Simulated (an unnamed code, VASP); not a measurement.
# ZrF4: VASP beside the unnamed code, part 2 of 2

One calculation is typed for both programs; each brings its own data sets and cutoff. How far apart do they land? The structure shown is the end of the VASP relaxation below.

VASP 6.6.1 and the unnamed code.

So far: Starting point; VASP: relaxation, PBEsol.

### Step 3. The unnamed code: single point, PBEsol

Level of this step: the unnamed code beside VASP: Kohn-Sham DFT, plane waves, PBEsol (unnamed code).

The unnamed code runs on its default PAW (the set named soft_2) files.

The same cell, functional, mesh and smearing now go to the unnamed code, which takes its cutoff from its data sets.

File input.yaml:

```yaml
crystal:
  lattice:
    - [4.231018, 0.0, 0.0]
    - [0.0, 4.231018, 0.0]
    - [0.0, 0.0, 38.4770189]
  atoms:
    - { symbol: F, position: [0.0, 0.0, 0.80423242] }
    - { symbol: F, position: [0.0, 0.5, 0.75452502] }
    - { symbol: F, position: [0.5, 0.0, 0.75452502] }
    - { symbol: F, position: [0.0, 0.0, 0.70480257] }
    - { symbol: F, position: [0.0, 0.0, 0.29519743] }
    - { symbol: F, position: [0.0, 0.5, 0.24547498] }
    - { symbol: F, position: [0.5, 0.0, 0.24547498] }
    - { symbol: F, position: [0.0, 0.0, 0.19576758] }
    - { symbol: Zr, position: [0.0, 0.0, 0.75450975] }
    - { symbol: Zr, position: [0.0, 0.0, 0.24549025] }
hamiltonian:
  xc: pbesol
  pseudopotentials: { kind: paw }
kpoints:
  mp_grid: { grid: [6, 6, 1] }
scf:
  occupations: { method: gaussian, width: 0.05 }
  n_extra_bands: 6
efield:
  axis: 3
  dipole_correction: true
  ramp_width: 0.04
output:
  forces: true
  eigenvalues: true
```

On the command line:

```
$ dft run input.yaml --threads 4 --pin off --max-ram 9216MiB --backend cpu --events-out ev --progress --plain --runs-dir out
```

Numbers of over 12 decimals in the logs are rounded to 6 here.

The program printed:

```text
scf.n_extra_bands = 6 over 40 filled bands (N_el = 80.0): the run solves 46 bands
Engine: dft, aarch64-unknown-linux-gnu
Pseudopotentials: kind: paw
Pseudopotential: F, paw, valence charge 7, recommended cutoff 420 eV (normal), F.paw
Pseudopotential: Zr, paw, valence charge 12, recommended cutoff 420 eV (normal), Zr.paw
Functional definition: PBEsol
  exchange = pbesol_x
  correlation = pbesol_c
Crystal: 10 atoms, lattice volume = 688.797 Å³
Basis set: ecut = 420 eV, 13269 PW (Γ), exchange–correlation on 60×60×540 points (8 copies of the dense FFT grid, shifted against one another)
Bands: 46, of which v1, the nominal top of the filled ones, is band 40 counted from 1 (39 counted from 0)
Symmetry: 8 space group operations
k-points: 10 of 36
Non-local potential: F, projectors of the file, l = 0: 2, l = 1: 2, l = 2: 1
Non-local potential: Zr, projectors of the file, l = 0: 3, l = 1: 2, l = 2: 2, l = 3: 2
PAW form: soft (Blöchl's): semilocal exchange-correlation on the pseudo side does not see the compensation charge
PAW frozen core: F, regenerated for the run's functional, and the local potential with it (the file was generated under x = pbe(κ = 0.804, μ = 0.219515), c = pbe(β = 0.066725))
PAW frozen core: Zr, regenerated for the run's functional, and the local potential with it (the file was generated under x = pbe(κ = 0.804, μ = 0.219515), c = pbe(β = 0.066725))
PAW one-centre angular grid: F, 110 points (default); XC on 64 Gauss nodes
PAW one-centre angular grid: Zr, 590 points (default); XC on 64 Gauss nodes
Initial density: superposition of atomic densities (neutral atoms: chi_scale 0, normalization atom), corrected by the library's trained network
Initial wavefunctions: pseudopotential atomic-orbital guess
Functional: x = pbesol(κ = 0.804, μ = 0.123457), c = pbesol(β = 0.046)
SCF iter   1: F=—  HF=-14674.161408 eV  |F-HF|=—  |Δ(HF+E_count)|=         —  Δρ=6.65e-3  dr2=1.97e-1  ethr=1.77e-3  p=0.000 e·Å  D=1.01e-13 V/Å  ΔV_dip=-0.00 eV  dr2_dipole=2.14e-11  V_vac-E_F(+/−)=7.76/7.76 eV  ⟨swp⟩=6.1  Hψ=1814  notcnv=0
efield: sawtooth ramp at fractional position 0.4800 (placed from the atoms, in the widest stretch of the axis that holds none; the zero of the levels goes with the place), width 0.0400; the density the first Hamiltonian is built on has a dipole p = 0.000 e·Å; the dipole correction subtracts the counter field D = 1.01e-13 V/Å, which shifts the + side's vacuum level by -0.00 eV against the − side's; the planar-averaged density in the ramp window peaks in size at 1.4e-5 e/Å³
preconditioner: auto → Resta (q_TF=auto, 1.906 Å⁻¹)  ε∞=1.8  [insulator: Δε(μ)=4.489 eV  Ē_g=12.422 eV  σ=0.050 eV  W_gap=1.00  n_scr=82 (ndim 8)  ℏωp=11.3 eV  f_vac=0.757  D(μ)=0.00/eV (n_scr^D=0)  ε∞_Penn≈1.8  vacuum switching on, ρ_ref=1.1e-2 e/Å³]
SCF iter   2: F=—  HF=-14674.121618 eV  |F-HF|=—  |Δ(HF+E_count)|=   3.98e-2  Δρ=2.99e-3  dr2=4.79e-2  ethr=2.46e-4  p=0.000 e·Å  D=6.42e-6 V/Å  ΔV_dip=-0.00 eV  dr2_dipole=5.98e-11  V_vac-E_F(+/−)=7.97/7.97 eV  ⟨swp⟩=2.3  Hψ=898  notcnv=0  defer=20
SCF iter   3: F=—  HF=-14674.109938 eV  |F-HF|=—  |Δ(HF+E_count)|=   1.17e-2  Δρ=7.38e-4  dr2=2.82e-3  ethr=5.98e-5  p=0.000 e·Å  D=4.93e-6 V/Å  ΔV_dip=-0.00 eV  dr2_dipole=4.59e-11  V_vac-E_F(+/−)=8.01/8.01 eV  ⟨swp⟩=2.0  Hψ=748  notcnv=0  defer=20
SCF iter   4: F=—  HF=-14674.110113 eV  |F-HF|=—  |Δ(HF+E_count)|=   1.75e-4  Δρ=4.19e-4  dr2=8.54e-4  ethr=3.53e-6  p=-0.000 e·Å  D=-7.38e-7 V/Å  ΔV_dip=0.00 eV  dr2_dipole=5.08e-11  V_vac-E_F(+/−)=8.11/8.11 eV  ⟨swp⟩=2.0  Hψ=810  notcnv=0  defer=20
SCF iter   5: F=—  HF=-14674.110046 eV  |F-HF|=—  |Δ(HF+E_count)|=   6.68e-5  Δρ=8.44e-5  dr2=2.90e-5  ethr=1.07e-6  p=-0.000 e·Å  D=-4.31e-8 V/Å  ΔV_dip=0.00 eV  dr2_dipole=4.18e-12  V_vac-E_F(+/−)=8.13/8.13 eV  ⟨swp⟩=2.0  Hψ=680  notcnv=0  defer=20
SCF iter   6: F=—  HF=-14674.109426 eV  |F-HF|=—  |Δ(HF+E_count)|=   6.21e-4  Δρ=1.35e-5  dr2=6.36e-7  ethr=3.63e-8  p=-0.000 e·Å  D=-5.20e-7 V/Å  ΔV_dip=0.00 eV  dr2_dipole=2.13e-11  V_vac-E_F(+/−)=8.14/8.14 eV  ⟨swp⟩=2.0  Hψ=840  notcnv=0  defer=20
SCF iter   7: F=-14674.109427 eV  HF=-14674.109426 eV  |F-HF|=3.14e-7  |Δ(HF+E_count)|=   5.58e-7  Δρ=3.80e-6  dr2=6.02e-8  ethr=1.25e-10  p=0.000 e·Å  D=1.12e-6 V/Å  ΔV_dip=-0.00 eV  dr2_dipole=7.55e-11  V_vac-E_F(+/−)=8.14/8.14 eV  ⟨swp⟩=9.4  Hψ=2141  notcnv=0
SCF 1 converged in 7 iterations: F = -14674.109427 eV  dr2 = 6.02e-8
  greatest PAW one-centre occupation: 0.996 electrons in one spin orbital (limit 2), on the Zr atom at site 8 (counted from 0), in its partial waves of l = 0
SCF converged after 7 iterations
Free energy (F): -14674.109427 eV
Harris-Foulkes:  -14674.109426 eV  (|F-HF|=3.14e-7)
Internal energy: -14674.109427 eV  (E = F + TS)
E sigma→0 (E₀):  -14674.109427 eV
Fermi energy:    -5.460254 eV
Dipole field:    D = -0.000005 V/Å  (p = -0.000020 e·Å, saw-weighted, corrected)
Work function:   Φ+ = 8.1384 eV   Φ− = 8.1382 eV
Levels:          The Fermi level and band energies are counted from a zero that moves with the ramp; work functions are not
--- Per-component energies (eV) ---
  E_band       = -1513.573291
  E_kinetic    = 2307.387125
  E_local      = -40227.215425  (includes V_loc(G=0)·N_el)
  E_nonlocal   = 742.137432
  E_hartree    = 18767.364848
  E_xc         = -946.639452
  E_vxc        = -1186.946875  (∫ρ·V_xc dr)
  E_paw        = -7345.017889  (= ΣΔE_a)
  E_vpaw       = -683.667992  (= ΣTr[D̂ρ^β])
  E_aug_tail   = 0.016300  (compensation charges beyond the density's cutoff)
  E_efield     = 0.000000  (sawtooth field / dipole correction)
  E_vefield    = 0.000000  (∫n·V_field dr)
  E_ewald      = 12027.186653
  E_core_change = 0.670982  (= ΣΔE_core)
  E_smearing   = -0.000000  (= −TS)
  E_closure    = 0.000000  (closes the sum)
  Σ components = -14674.109427   (vs F -14674.109427, Δ=0.00e0)
--- Forces (eV/Å), atoms counted from 1 ---
  atom   1  F     -0.00000000     0.00000000    -0.13996140
  atom   2  F      0.00000000     0.00000000    -0.00235368
  atom   3  F     -0.00000000     0.00000000    -0.00235368
  atom   4  F     -0.00000000     0.00000000     0.12435799
  atom   5  F      0.00000000     0.00000000    -0.12428664
  atom   6  F      0.00000000     0.00000000     0.00236329
  atom   7  F      0.00000000     0.00000000     0.00236329
  atom   8  F      0.00000000     0.00000000     0.13997893
  atom   9  Zr     0.00000000     0.00000000     0.02026875
  atom  10  Zr     0.00000000     0.00000000    -0.02035954
  max |Σ_I F_I| component: 1.73e-5 eV/Å
--- Band table (eV; the first three rows and the last of 10) ---
  k-point 0: bands = [... 36 lower, -8.0906, -8.0906, -7.7690, -7.7688, -3.1603, -3.1603, -1.5244, -1.5244, ... 2 higher]
  k-point 1: bands = [... 36 lower, -8.0906, -8.0906, -7.7671, -7.7671, -2.9069, -2.9069, -1.5152, -1.5152, ... 2 higher]
  k-point 2: bands = [... 36 lower, -8.0893, -8.0892, -7.7646, -7.7645, -2.3972, -2.3972, -1.4965, -1.4964, ... 2 higher]
  k-point 9: bands = [... 36 lower, -8.1774, -8.1774, -7.7623, -7.7622, -1.3164, -1.3164, -0.7393, -0.7393, ... 2 higher]
```

The job ended after 8.2 s (4 threads of Arm Neoverse V1, shared host; peak memory 1.1 GiB).

### Step 4. Side by side

Known differences besides the potentials themselves: the cutoff is 420 eV in the unnamed code and 400 eV in VASP (PREC = Normal); the unnamed code makes its cores anew for this functional, VASP keeps those of its PBE data sets; VASP leaves aspherical gradient terms in its spheres out (LASPH is not set), the unnamed code keeps them. Total energies have different zeros and are not compared.

The two programs side by side:

```
              quantity  unnamed  VASP  difference
gap on the k mesh (eV)   4.601  4.576      +0.025
```

At this near-relaxed geometry the largest component of a force difference is 152 meV/Å. A gap on the mesh is an upper bound, since the band edges may lie between its points.

### Step 5. Other set-ups

Further runs change the set-up of one program: the unnamed code's method, potentials or start, or VASP's data sets, cutoff or form of LDA. The table gives the unnamed code less VASP for each quantity, since a change that brings one quantity closer may part another.

```
                                        run  r.m.s. force difference (meV/Å)  gap on the k mesh (eV)
                                   as above                               54                   0.025
                       cores kept as stored                               52                   0.025
norm-conserving potentials (cutoff 1143 eV)                               59                   0.024
```

Wall times of the further runs, in the table's order: the unnamed code 7.8 s and the unnamed code 49 s, on 4 threads of Arm Neoverse V1, shared host.

### Step 6. VASP: band structure, PBEsol

The same path points are solved in both programs, so levels can be compared one by one.

File INCAR:

```
SYSTEM = ZrF4
PREC = Normal
ENCUT = 400
EDIFF = 1E-06
NELM = 120
ISMEAR = 0
SIGMA = 0.05
LREAL = .FALSE.
ALGO = Fast
GGA = PS
NBANDS = 64
LORBIT = 11
LWAVE = .FALSE.
LCHARG = .TRUE.
IDIPOL = 3
LDIPOL = .TRUE.
DIPOL = 0.5 0.5 0.5
LVHAR = .TRUE.
LVACPOTAV = .TRUE.
LELF = .TRUE.
NEDOS = 1500
```

File POSCAR:

```
ZrF4
1.0
    4.2310180000      0.0000000000      0.0000000000
    0.0000000000      4.2310180000      0.0000000000
    0.0000000000      0.0000000000     38.4770188980
F Zr
8 2
Direct
    0.0000000000      0.0000000000      0.8042324204
    0.0000000000      0.5000000000      0.7545250209
    0.5000000000      0.0000000000      0.7545250209
    0.0000000000      0.0000000000      0.7048025733
    0.0000000000      0.0000000000      0.2951974267
    0.0000000000      0.5000000000      0.2454749791
    0.5000000000      0.0000000000      0.2454749791
    0.0000000000      0.0000000000      0.1957675796
    0.0000000000      0.0000000000      0.7545097497
    0.0000000000      0.0000000000      0.2454902503
```

File KPOINTS:

```
Automatic mesh
0
Gamma
6 6 1
0 0 0
```

File KPOINTS_OPT:

```
Line mode
14
Line-mode
Reciprocal
  0.50000000   0.50000000   0.00000000 M
  0.00000000   0.00000000   0.00000000 GAMMA

  0.00000000   0.00000000   0.00000000 GAMMA
  0.00000000   0.50000000   0.00000000 X

  0.00000000   0.50000000   0.00000000 X
  0.50000000   0.50000000   0.00000000 M
```

Potentials, in the order of the species: F and Zr_sv (PBE family, release 64).

On the command line:

```
$ mpirun -np 4 vasp_std
```

The program printed:

```text
[banner, memory and clock lines left out]
running    4 mpi-ranks, on    1 nodes
[...]
[... a notice as in an earlier step ...]

 LDA part: xc-table for (Slater+PW92), standard interpolation
 POSCAR, INCAR and KPOINTS ok, starting setup
[...]
entering main loop
       N       E                     dE             d eps       ncg     rms          rms(c)
DAV:   1     0.700954273466E+03    0.70095E+03   -0.31784E+04  1616   0.805E+02
DAV:   2     0.133945013496E+02   -0.68756E+03   -0.65671E+03  1720   0.254E+02
DAV:   3    -0.760530086503E+02   -0.89448E+02   -0.88847E+02  1776   0.945E+01
DAV:   4    -0.792871683516E+02   -0.32342E+01   -0.32201E+01  1936   0.158E+01
[...]
RMM:  14    -0.695301491946E+02   -0.97432E-03   -0.16339E-03  1943   0.118E-01    0.444E-02
RMM:  15    -0.695307230335E+02   -0.57384E-03   -0.87854E-04  2010   0.736E-02    0.239E-02
RMM:  16    -0.695308638901E+02   -0.14086E-03   -0.37460E-04  2113   0.422E-02    0.233E-02
WARNING in EDDRMM: call to ZHEGV failed, returncode =   6  3      8
[...]
1 F= -.69531042E+02 E0= -.69531042E+02  d E =-.109882E-12
 Start KPOINTS_OPT (optional k-point list driver)
k-point batch [1-10\42]
       N       E                     dE             ncg
DAV:   1    -0.808547256138E+04   -0.23974E+05     1568
DAV:   2    -0.148094451366E+05   -0.67240E+04     1856
DAV:   3    -0.156682788453E+05   -0.85883E+03     1792
DAV:   4    -0.157040802611E+05   -0.35801E+02     1992
DAV:   5    -0.157054403243E+05   -0.13601E+01     1744
DAV:   6    -0.157054636637E+05   -0.23339E-01     1816
DAV:   7    -0.157054644413E+05   -0.77755E-03     1760
DAV:   8    -0.157054644529E+05   -0.11598E-04     1608
DAV:   9    -0.157054644532E+05   -0.38869E-06     1280
[...]
k-point batch [41-42\42]
       N       E                     dE             ncg
DAV:   1     0.143356066502E+05   -0.64020E+04      336
DAV:   2     0.131722839522E+05   -0.11633E+04      336
DAV:   3     0.130328031970E+05   -0.13948E+03      368
DAV:   4     0.130253349584E+05   -0.74682E+01      424
DAV:   5     0.130249929144E+05   -0.34204E+00      376
DAV:   6     0.130249894425E+05   -0.34719E-02      352
DAV:   7     0.130249893441E+05   -0.98435E-04      384
DAV:   8     0.130249893420E+05   -0.20384E-05      320
DAV:   9     0.130249893419E+05   -0.10906E-06      288
```

Parts of OUTCAR (step 6):

```text
  Total      -13.0001472    -13.0001472     -9.2098400      0.0000000      0.0000000     -0.0000000
  in kB      -30.2390184    -30.2390184    -21.4225667      0.0000000      0.0000000     -0.0000000
  external PRESSURE =     -27.3002011 kB  Pullay stress =       0.0000000 kB

 POSITION                                       TOTAL-FORCE (eV/Angst)
 -----------------------------------------------------------------------------------
      0.00000      0.00000     30.94447         0.000000     -0.000000      0.009476
      0.00000      2.11551     29.03187        -0.000000     -0.000000      0.012000
      2.11551      0.00000     29.03187         0.000000     -0.000000      0.012000
      0.00000      0.00000     27.11870         0.000000     -0.000000     -0.015117
      0.00000      0.00000     11.35832        -0.000000      0.000000      0.015117
      0.00000      2.11551      9.44515        -0.000000      0.000000     -0.012000
      2.11551      0.00000      9.44515        -0.000000     -0.000000     -0.012000
      0.00000      0.00000      7.53255         0.000000     -0.000000     -0.009476
      0.00000      0.00000     29.03129         0.000000      0.000000      0.020675
      0.00000      0.00000      9.44573        -0.000000      0.000000     -0.020675
 -----------------------------------------------------------------------------------
    total drift:                                0.000000      0.000000      0.000000

  FREE ENERGIE OF THE ION-ELECTRON SYSTEM (eV)
  ---------------------------------------------------
  free  energy   TOTEN  =       -69.5310418347 eV

  energy  without entropy=      -69.5310418347  energy(sigma->0) =      -69.53104183

[... 1 part as in an earlier step ...]

[... 2 further parts left out ...]
[key lines of the parts left out:]
E-fermi :  -8.1618
```

### Step 7. The unnamed code: band structure, PBEsol

The same cell, functional, mesh and smearing now go to the unnamed code, which takes its cutoff from its data sets.

File input.yaml:

```yaml
crystal:
  lattice:
    - [4.231018, 0.0, 0.0]
    - [0.0, 4.231018, 0.0]
    - [0.0, 0.0, 38.477018898]
  atoms:
    - { symbol: F, position: [0.0, 0.0, 0.8042324204] }
    - { symbol: F, position: [0.0, 0.5, 0.7545250209] }
    - { symbol: F, position: [0.5, 0.0, 0.7545250209] }
    - { symbol: F, position: [0.0, 0.0, 0.7048025733] }
    - { symbol: F, position: [0.0, 0.0, 0.2951974267] }
    - { symbol: F, position: [0.0, 0.5, 0.2454749791] }
    - { symbol: F, position: [0.5, 0.0, 0.2454749791] }
    - { symbol: F, position: [0.0, 0.0, 0.1957675796] }
    - { symbol: Zr, position: [0.0, 0.0, 0.7545097497] }
    - { symbol: Zr, position: [0.0, 0.0, 0.2454902503] }
hamiltonian:
  xc: pbesol
  pseudopotentials: { kind: paw }
kpoints:
  mp_grid: { grid: [6, 6, 1] }
  band_path:
    path:
      - [0.5, 0.5, 0.0]
      - [0.46154, 0.46154, 0.0]
      - [0.42308, 0.42308, 0.0]
      - [0.34615, 0.34615, 0.0]
      - [0.30769, 0.30769, 0.0]
      - [0.23077, 0.23077, 0.0]
      - [0.19231, 0.19231, 0.0]
      - [0.15385, 0.15385, 0.0]
      - [0.07692, 0.07692, 0.0]
      - [0.03846, 0.03846, 0.0]
      - [0.0, 0.0, 0.0]
      - [0.0, 0.03846, 0.0]
      - [0.0, 0.07692, 0.0]
      - [0.0, 0.15385, 0.0]
      - [0.0, 0.19231, 0.0]
      - [0.0, 0.26923, 0.0]
      - [0.0, 0.30769, 0.0]
      - [0.0, 0.38462, 0.0]
      - [0.0, 0.42308, 0.0]
      - [0.0, 0.46154, 0.0]
      - [0.0, 0.5, 0.0]
      - [0.03846, 0.5, 0.0]
      - [0.11538, 0.5, 0.0]
      - [0.15385, 0.5, 0.0]
      - [0.19231, 0.5, 0.0]
      - [0.26923, 0.5, 0.0]
      - [0.30769, 0.5, 0.0]
      - [0.38462, 0.5, 0.0]
      - [0.42308, 0.5, 0.0]
      - [0.5, 0.5, 0.0]
    npoints: 1
scf:
  occupations: { method: gaussian, width: 0.05 }
  n_extra_bands: 11
efield:
  axis: 3
  dipole_correction: true
  ramp_width: 0.04
output:
  forces: true
  eigenvalues: true
  write_density: true
  write_potential: true
  elf: true
  volumetric_format: npy
```

On the command line:

```
$ dft run input.yaml --threads 4 --pin off --max-ram 9216MiB --backend cpu --events-out ev --progress --plain --runs-dir out
```

The program printed:

```text
[...]
Crystal: 10 atoms, lattice volume = 688.797 Å³
Basis set: ecut = 420 eV, 13269 PW (Γ), exchange–correlation on 60×60×540 points (8 copies of the dense FFT grid, shifted against one another)
Bands: 51, of which v1, the nominal top of the filled ones, is band 40 counted from 1 (39 counted from 0)
Symmetry: 8 space group operations
k-points: 10 of 36
[...]
k-point 1: bands = [... 36 lower, -8.0906, -8.0906, -7.7671, -7.7671, -2.9069, -2.9069, -1.5152, -1.5151, ... 7 higher]
  k-point 2: bands = [... 36 lower, -8.0893, -8.0892, -7.7646, -7.7645, -2.3972, -2.3972, -1.4965, -1.4964, ... 7 higher]
  k-point 9: bands = [... 36 lower, -8.1774, -8.1774, -7.7623, -7.7622, -1.3165, -1.3164, -0.7393, -0.7393, ... 7 higher]
[key lines of the parts left out:]
SCF converged after 7 iterations
Free energy (F): -14674.109427 eV
Fermi energy:    -5.460251 eV
Dipole field:    D = -0.000004 V/Å  (p = -0.000016 e·Å, saw-weighted, corrected)
Work function:   Φ+ = 8.1383 eV   Φ− = 8.1381 eV
```

It took 24 s on 4 threads; peak memory 1.6 GiB.

### Step 8. Comparison

Compared:

```
                     quantity  unnamed  VASP  difference
gap over the path points (eV)   4.601  4.575      +0.025
```

Levels at points of the path, from each program's valence-band top (eV; 4 filled, then empty):

```
k (reciprocal lattice)                                 unnamed                                    VASP
     0.500 0.500 0.000    -0.42 -0.42 0.00 0.00 6.45 6.45 7.02    -0.43 -0.43 0.00 0.00 6.43 6.43 7.01
     0.462 0.462 0.000    -0.42 -0.42 0.00 0.00 6.42 6.42 7.01    -0.44 -0.44 0.00 0.00 6.40 6.40 7.00
     0.423 0.423 0.000    -0.44 -0.44 0.00 0.00 6.35 6.35 6.97    -0.45 -0.45 0.00 0.00 6.33 6.33 6.96
     0.346 0.346 0.000    -0.43 -0.43 0.00 0.00 6.07 6.07 6.83    -0.45 -0.45 0.00 0.00 6.05 6.05 6.82
     0.308 0.308 0.000    -0.42 -0.42 0.00 0.00 5.88 5.88 6.74    -0.43 -0.43 0.00 0.00 5.86 5.86 6.73
     0.231 0.231 0.000    -0.39 -0.39 0.00 0.00 5.45 5.45 6.55    -0.40 -0.40 0.00 0.00 5.42 5.42 6.54
     0.192 0.192 0.000    -0.38 -0.38 0.00 0.00 5.23 5.23 6.46   -0.39 -0.39 -0.01 0.00 5.20 5.20 6.45
     0.154 0.154 0.000   -0.36 -0.36 -0.01 0.00 5.03 5.03 6.39  -0.37 -0.37 -0.01 -0.01 5.00 5.00 6.38
     0.077 0.077 0.000  -0.34 -0.34 -0.01 -0.01 4.72 4.72 6.28  -0.35 -0.35 -0.01 -0.01 4.69 4.69 6.26
     0.038 0.038 0.000  -0.33 -0.33 -0.01 -0.01 4.63 4.63 6.25  -0.34 -0.34 -0.01 -0.01 4.61 4.61 6.23
```

At this near-relaxed geometry the largest component of a force difference is 149 meV/Å. Among the levels compared at these points, filled levels agree within 17 meV and empty ones within 26 meV.

### Step 9. What the set-up changes

Further runs change the set-up of one program: the unnamed code's method, potentials or start, or VASP's data sets, cutoff or form of LDA. The table gives the unnamed code less VASP for each quantity, since a change that brings one quantity closer may part another.

```
                                        run  r.m.s. force difference (meV/Å)  gap over the path points (eV)
                                   as above                               53                          0.025
                       cores kept as stored                               51                          0.026
norm-conserving potentials (cutoff 1143 eV)                               58                          0.024
```

Wall times of the further runs, in the table's order: the unnamed code 23 s and the unnamed code 1.9 min, on 4 threads of Arm Neoverse V1, shared host.

### Step 10. Results

```
r.m.s. force difference (single point, PBEsol)   : 54 meV/Å
r.m.s. force difference (band structure, PBEsol) : 53 meV/Å
```

What this shows: The r.m.s. force difference is 54 meV/Å (single point, PBEsol), beyond the 12 meV/Å picked in this series as the mark of a large difference. For single point, PBEsol, no further run moves any of the tabulated differences by more than a quarter of its size. For band structure, PBEsol, no further run moves any of the tabulated differences by more than a quarter of its size. 2 further runs of this series are not shown here. How closely two codes agree says nothing of how well the functional describes the real material.

[Lines on the potential files, build, host, timing and source positions are cut from VASP's logs without a mark.]

[Logs are printed without paths, hosts, clocks, repeated set-up lines and the standing remarks that a program may print on its own settings, such as how far it seeks lower states.]

[Hosts, paths, dates, database ids (printed as entryN), source tags and the programs' standing remarks are cut or masked in the printed files.]
